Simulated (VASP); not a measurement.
# Ti5Ge3 (P6_3/mcm) in VASP: single point with PBEsol

Aim: the single point of Ti5Ge3 with PBEsol.

All numbers are computed with VASP 6.6.1; they aren't measurements. Logs are shortened: lines on timing, memory, paths and dates and some standing lists are left out, and cuts for length are marked.

### Step 1. The cell of the first run

Symmetry: P6_3/mcm, No. 193, hexagonal system. Conventional cell: a = 7.498 Å, b = 7.498 Å, c = 5.147 Å, α = 90.00°, β = 90.00°, γ = 120.00°. Ti (site symmetry 32) has 8 Ti at 2.57 to 3.14 Å and 6 Ge at 2.65 Å within 3.4 Å. Within 3.4 Å of Ti (site symmetry m2m) lie 5 Ge at 2.57 to 2.78 Å and 10 Ti at 3.14 to 3.25 Å. Ge (site symmetry m2m) has 9 Ti at 2.57 to 2.78 Å and 2 Ge at 3.06 Å within 3.4 Å.

### Step 2. Single point, PBEsol

Contents of INCAR:

```
SYSTEM = Ti5Ge3
PREC = Accurate ; ENCUT = 620
EDIFF = 1E-6 ; ISMEAR = 0
SIGMA = 0.1 ; LREAL = .FALSE.
LASPH = .TRUE. ; NELM = 300
ALGO = All ; ISIF = 2
LWAVE = .FALSE. ; LCHARG = .FALSE.
GGA = PS ; NBANDS = 116
GGA_COMPAT = .FALSE. ; ISEARCH = 1
KPAR = 4
```

Contents of KPOINTS:

```
Automatic mesh
0
G
  6 6 8
  0 0 0
```

Contents of POSCAR:

```
Ti5Ge3
1.0
    7.4979098907      0.0000000000      0.0000000000
   -3.7489549454      6.4933804407      0.0000000000
    0.0000000000      0.0000000000      5.1470436855
Ti Ge
10 6
Direct
    0.3333333333      0.6666666667      0.0000000000
    0.6666666667      0.3333333333      0.5000000000
    0.6666666667      0.3333333333      0.0000000000
    0.3333333333      0.6666666667      0.5000000000
    0.2502833343      0.0000000000      0.2500000000
    0.2502833343      0.2502833343      0.7500000000
    0.0000000000      0.2502833343      0.2500000000
    0.7497166657      0.0000000000      0.7500000000
    0.7497166657      0.7497166657      0.2500000000
    0.0000000000      0.7497166657      0.7500000000
    0.6100970127      0.0000000000      0.2500000000
    0.6100970127      0.6100970127      0.7500000000
    0.0000000000      0.6100970127      0.2500000000
    0.3899029873      0.0000000000      0.7500000000
    0.3899029873      0.3899029873      0.2500000000
    0.0000000000      0.3899029873      0.7500000000
```

Potentials or basis: VASP PAW PBE potentials, release 64 (Ti_sv, Ge_d).

On the command line:

```bash
cat potpaw_PBE.64/Ti_sv/POTCAR potpaw_PBE.64/Ge_d/POTCAR > POTCAR
mpirun -np 4 vasp_std > vasp.out
```

OUTCAR:

```text
SYSTEM = Ti5Ge3
   PREC = Accurate
   ENCUT = 620
   EDIFF = 1E-6
   ISMEAR = 0
   LREAL = .FALSE.
   LASPH = .TRUE.
   NELM = 300
   ISIF = 2
   GGA = PS

 ion  position               nearest neighbor table
   1  0.333  0.667  0.000-   4 2.57   4 2.57  13 2.65  14 2.65  16 2.65  11 2.65  12 2.65  15 2.65

   2  0.667  0.333  0.500-   3 2.57   3 2.57  16 2.65  11 2.65  13 2.65  14 2.65  15 2.65  12 2.65

   3  0.667  0.333  0.000-   2 2.57   2 2.57  16 2.65  11 2.65  13 2.65  14 2.65  15 2.65  12 2.65

   4  0.333  0.667  0.500-   1 2.57   1 2.57  13 2.65  14 2.65  16 2.65  11 2.65  12 2.65  15 2.65

   5  0.250  0.000  0.250-  13 2.57  15 2.57  11 2.70  14 2.78  14 2.78
   6  0.250  0.250  0.750-  16 2.57  14 2.57  12 2.70  15 2.78  15 2.78
   7  0.000  0.250  0.250-  15 2.57  11 2.57  13 2.70  16 2.78  16 2.78
   8  0.750  0.000  0.750-  16 2.57  12 2.57  14 2.70  11 2.78  11 2.78
   9  0.750  0.750  0.250-  13 2.57  11 2.57  15 2.70  12 2.78  12 2.78
  10  0.000  0.750  0.750-  12 2.57  14 2.57  16 2.70  13 2.78  13 2.78
  11  0.610  0.000  0.250-   7 2.57   9 2.57   2 2.65   3 2.65   1 2.65   4 2.65   5 2.70   8 2.78
                             8 2.78
  12  0.610  0.610  0.750-  10 2.57   8 2.57   1 2.65   4 2.65   3 2.65   2 2.65   6 2.70   9 2.78
                             9 2.78
  13  0.000  0.610  0.250-   9 2.57   5 2.57   1 2.65   4 2.65   3 2.65   2 2.65   7 2.70  10 2.78
                            10 2.78
  14  0.390  0.000  0.750-  10 2.57   6 2.57   1 2.65   4 2.65   3 2.65   2 2.65   8 2.70   5 2.78
                             5 2.78
  15  0.390  0.390  0.250-   7 2.57   5 2.57   2 2.65   3 2.65   1 2.65   4 2.65   9 2.70   6 2.78
                             6 2.78
  16  0.000  0.390  0.750-   6 2.57   8 2.57   2 2.65   3 2.65   1 2.65   4 2.65  10 2.70   7 2.78
                             7 2.78

  LATTYP: Found a hexagonal cell.
 ALAT       =     7.4979098907
 C/A-ratio  =     0.6864637960

  Lattice vectors:

 A1 = (   7.4979098907,   0.0000000000,   0.0000000000)
 A2 = (  -3.7489549454,   6.4933804407,   0.0000000000)
 A3 = (   0.0000000000,   0.0000000000,   5.1470436855)

Analysis of symmetry for initial positions (statically):
=====================================================================
 Subroutine PRICEL returns:
 Original cell was already a primitive cell.

 Routine SETGRP: Setting up the symmetry group for a
 hexagonal supercell.

 Subroutine GETGRP returns: Found 24 space group operations
 (whereof 12 operations were pure point group operations)
 out of a pool of 24 trial point group operations.

The static configuration has the point symmetry D_3d.
 The point group associated with its full space group is D_6h.

Analysis of symmetry for dynamics (positions and initial velocities):
=====================================================================
 Subroutine PRICEL returns:
 Original cell was already a primitive cell.

 Routine SETGRP: Setting up the symmetry group for a
 hexagonal supercell.

 Subroutine GETGRP returns: Found 24 space group operations
 (whereof 12 operations were pure point group operations)
 out of a pool of 24 trial point group operations.

The dynamic configuration has the point symmetry D_3d.
 The point group associated with its full space group is D_6h.

 Subroutine INISYM returns: Found 24 space group operations
 (whereof 12 operations are pure point group operations),
 and found     1 'primitive' translations

----------------------------------------------------------------------------------------

                                     Primitive cell

  volume of cell :     250.5930

  direct lattice vectors                    reciprocal lattice vectors
     7.497909891  0.000000000  0.000000000     0.133370501  0.077001495  0.000000000
    -3.748954945  6.493380441  0.000000000     0.000000000  0.154002990  0.000000000
     0.000000000  0.000000000  5.147043685     0.000000000  0.000000000  0.194286286

  length of vectors
     7.497909891  7.497909891  5.147043685     0.154002990  0.154002990  0.194286286

  position of ions in fractional coordinates (direct lattice)
     0.333333333  0.666666667  0.000000000
     0.666666667  0.333333333  0.500000000
     0.666666667  0.333333333  0.000000000
     0.333333333  0.666666667  0.500000000
     0.250283334  0.000000000  0.250000000
     0.250283334  0.250283334  0.750000000
[... 8 lines left out ...]
     0.389902987  0.389902987  0.250000000
     0.000000000  0.389902987  0.750000000

  ion indices of the primitive-cell ions
   primitive index   ion index
                 1           1
                 2           2
                 3           3
                 4           4
                 5           5
                 6           6
[... 8 lines left out ...]
                15          15
                16          16

----------------------------------------------------------------------------------------

 KPOINTS: Automatic mesh

Automatic generation of k-mesh.
 Grid dimensions read from file:
 generate k-points for:    6    6    8

 Generating k-lattice:

  Cartesian coordinates                     Fractional coordinates (reciprocal lattice)
     0.022228417  0.012833582  0.000000000     0.166666667  0.000000000  0.000000000
     0.000000000  0.025667165  0.000000000     0.000000000  0.166666667  0.000000000
     0.000000000  0.000000000  0.024285786     0.000000000  0.000000000  0.125000000

  Length of vectors
     0.025667165  0.025667165  0.024285786

  Shift w.r.t. Gamma in fractional coordinates (k-lattice)
     0.000000000  0.000000000  0.000000000

 Subroutine IBZKPT returns following result:
 ===========================================

 Found     35 irreducible k-points:

 Following reciprocal coordinates:
            Coordinates               Weight
  0.000000  0.000000  0.000000      1.000000
  0.166667 -0.000000  0.000000      6.000000
  0.333333 -0.000000  0.000000      6.000000
  0.500000 -0.000000  0.000000      3.000000
  0.166667  0.166667  0.000000      6.000000
  0.333333  0.166667  0.000000     12.000000
[... 16 lines left out ...]
  0.166667 -0.000000  0.375000     12.000000
  0.333333 -0.000000  0.375000     12.000000
 [... further k-points ...]
   k-points           NKPTS =     35   k-points in BZ     NKDIM =     35   number of bands    NBANDS=    116
   number of dos      NEDOS =    301   number of ions     NIONS =     16
   total plane-waves  NPLWV = 172032
   dimension x,y,z NGX =    64 NGY =   64 NGZ =   42
   dimension x,y,z NGXF=   128 NGYF=  128 NGZF=   84
   ions per type =              10   6
   NGX,Y,Z   is equivalent  to a cutoff of  14.19, 14.19, 13.57 a.u.
   NGXF,Y,Z  is equivalent  to a cutoff of  28.38, 28.38, 27.13 a.u.
 SYSTEM =  Ti5Ge3
   PREC   = accura    normal or accurate (medium, high low for compatibility)
   ISTART =      0    job   : 0-new  1-cont  2-samecut
   ICHARG =      2    charge: 1-file 2-atom 10-const
   ISPIN  =      1    spin polarized calculation?
   LNONCOLLINEAR =      F non collinear calculations
   LSORBIT =      F    spin-orbit coupling
   LASPH  =      T    aspherical Exc in radial PAW
   ENCUT  =  620.0 eV  45.57 Ry    6.75 a.u.  15.22 15.22 10.45*2*pi/ulx,y,z
   NELM   =    300;   NELMIN=  2; NELMDL= -5     # of ELM steps
   EDIFF  = 0.1E-05   stopping-criterion for ELM
   LREAL  =      F    real-space projection
   EDIFFG = 0.1E-04   stopping-criterion for IOM
   NSW    =      0    number of steps for IOM
   IBRION =     -1    ionic relax: 0-MD 1-quasi-New 2-CG
   NFREE  =      0    steps in history (QN), initial steepest desc. (CG)
   ISIF   =      2    stress and relaxation
   ISYM   =      2    0-nonsym 1-usesym 2-fastsym
   POTIM  = 0.5000    time-step for ionic-motion
   TEBEG  =    0.0;   TEEND  =   0.0 temperature during run
   PSTRESS=    0.0 pullay stress
   NELECT =     204.0000    total number of electrons
   NUPDOWN=      -1.0000    fix difference up-down
   EMIN   =  10.00;   EMAX   =-10.00  energy-range for DOS
   EFERMI =   0.00;   METHOD = LEGACY
   ISMEAR =     0;   SIGMA  =   0.10  broadening in eV -4-tet -1-fermi 0-gaus
   EFERMI_NEDOS =   21; number of points for ismear=-14 and -15
   IALGO  =     58    algorithm
   IMIX   =      4    mixing-type and parameters
     AMIX     =   0.40;   BMIX     =  1.00
     AMIX_MAG =   1.60;   BMIX_MAG =  1.00
  volume/ion in A,a.u.               =      15.66       105.69
  Fermi-wavevector in a.u.,A,eV,Ry     =   1.528605  2.888644 31.791821  2.336633
  Thomas-Fermi vector in A             =   2.636341
   LORBIT       =      0    0 simple, 1 ext, 2 COOP (PROOUT), +10 PAW based schemes
   GGA     = PS    functional components
   LHFCALC =     F    Hartree Fock is set to
   AEXX    =    0.0000 exact exchange contribution
   IVDW    =     0    specifies the selected vdW correction
   LEPSILON=     F    determine dielectric tensor
   LRPA    =     F    only Hartree local field effects (RPA)
 non-spin polarized calculation
 Gauss-broadening in eV      SIGMA  =   0.10
  energy-cutoff  :      620.00
  volume of cell :      250.59
 maximum number of plane-waves:      8841
 NGX is ok and might be reduce to    64
   NGX = 31   NGY = 31   NGZ = 21

 number of electron     204.0000035 magnetization

 Free energy of the ion-electron system (eV)
  ---------------------------------------------------
  ext. energy  EPLUGINS =         0.00000000
  ---------------------------------------------------
  free energy    TOTEN  =      -125.35454837 eV

  energy without entropy =     -125.31123763  energy(sigma->0) =     -125.33289300

 E-fermi :   8.8841     XC(G=0): -12.2051

 val. band max:        8.8776248048   @ k =   0.3333   0.3333   0.0000
 cond. band min:       8.8894408811   @ k =   0.0000   0.0000   0.2500
 fundamental gap:      0.0118160762
 Fermi energy:         8.8840793871

 k-point     1 :       0.0000    0.0000    0.0000
  band No.  band energies     occupation
      1     -47.8702      2.00000
      2     -47.8543      2.00000
      3     -47.8543      2.00000
      4     -47.8415      2.00000
      5     -47.8406      2.00000
      6     -47.8406      2.00000
[... 106 lines left out ...]
    113      10.6119      0.00000
    114      10.7080      0.00000
[... 2689 lines left out ...]
    113      10.3845      0.00000
    114      10.4794      0.00000

 [... further k-points ...]

 [bands above 114 left out]

------------------------ aborting loop because EDIFF is reached ----------------------------------------

  FORCE on cell =-STRESS in cart. coord.  units (eV):
  Direction    XX          YY          ZZ          XY          YZ          ZX
  --------------------------------------------------------------------------------------
  -------------------------------------------------------------------------------------
  Total        0.1685655      0.1685655      0.0930191     -0.0000000      0.0000000     -0.0000000
  in kB        1.0777311      1.0777311      0.5947215     -0.0000000      0.0000000     -0.0000000
  external PRESSURE =       0.9167279 kB  Pullay stress =       0.0000000 kB

 VOLUME and BASIS-vectors are now :
 -----------------------------------------------------------------------------
  energy-cutoff  :      620.00
  volume of cell :      250.59
      direct lattice vectors                 reciprocal lattice vectors
     7.497909891  0.000000000  0.000000000     0.133370501  0.077001495  0.000000000
    -3.748954945  6.493380441  0.000000000     0.000000000  0.154002990  0.000000000
     0.000000000  0.000000000  5.147043685     0.000000000  0.000000000  0.194286286

 POSITION                                       TOTAL-FORCE (eV/Angst)
 -----------------------------------------------------------------------------------
     -0.00000      4.32892      0.00000        -0.000000     -0.000000     -0.000000
      3.74895      2.16446      2.57352        -0.000000     -0.000000     -0.000000
      3.74895      2.16446      0.00000        -0.000000     -0.000000     -0.000000
     -0.00000      4.32892      2.57352        -0.000000     -0.000000     -0.000000
      1.87660      0.00000      1.28676        -0.004411     -0.000000      0.000000
      0.93830      1.62518      3.86028        -0.002205     -0.003820     -0.000000
[... 8 lines left out ...]
      1.46173      2.53179      1.28676        -0.000657     -0.001138     -0.000000
     -1.46173      2.53179      3.86028         0.000657     -0.001138      0.000000
 -----------------------------------------------------------------------------------
    total drift:                                0.000000     -0.000000      0.000000

  FREE ENERGIE OF THE ION-ELECTRON SYSTEM (eV)
  ---------------------------------------------------
  free  energy   TOTEN  =      -125.3545483690 eV

  energy  without entropy=     -125.3112340154  energy(sigma->0) =     -125.33289119
```

Run time: 22 min. Hardware: 4 MPI ranks of Intel Xeon Platinum 8259CL at 2.50GHz (Skylake/Cascade Lake), shared host; peak memory 2.2 GiB.

What came out:

```
Free energy            : -125.3545 eV
Pressure               : 0.1 GPa
Largest force          : 0.004 eV/Å
Band gap on the k mesh : zero (bands 102 and 103 overlap by 0.51 eV)
```

Forces on the atoms (eV/Å):
```
Ti   0.000  0.000  0.000
Ti   0.000  0.000  0.000
Ti   0.000  0.000  0.000
Ti   0.000  0.000  0.000
Ti  -0.004  0.000  0.000
Ti  -0.002 -0.004  0.000
Ti   0.002 -0.004  0.000
Ti   0.004  0.000  0.000
Ti   0.002  0.004  0.000
Ti  -0.002  0.004  0.000
Ge   0.001  0.000  0.000
Ge   0.001  0.001  0.000
Ge  -0.001  0.001  0.000
Ge  -0.001  0.000  0.000
Ge  -0.001 -0.001  0.000
Ge   0.001 -0.001  0.000
```

Levels at points of the mesh, in eV from the Fermi level:
| k point | band 99 | band 100 | band 101 | band 102 | band 103 | band 104 | band 105 | band 106 |
| --- | --- | --- | --- | --- | --- | --- | --- | --- |
| (0.00, 0.00, 0.00) | -1.01 | -0.60 | -0.58 | -0.58 | 0.31 | 0.31 | 0.34 | 0.34 |
| (0.50, 0.00, 0.00) | -0.71 | -0.63 | -0.61 | -0.34 | -0.16 | 0.09 | 0.48 | 0.50 |
| (0.00, 0.00, 0.50) | -0.85 | -0.85 | 0.30 | 0.30 | 0.38 | 0.38 | 0.38 | 0.38 |
| (0.50, 0.00, 0.50) | -0.38 | -0.38 | -0.11 | -0.11 | 0.54 | 0.54 | 0.56 | 0.56 |

Caveat: the PAW data sets were made with another functional, which shifts forces and pressure a little.
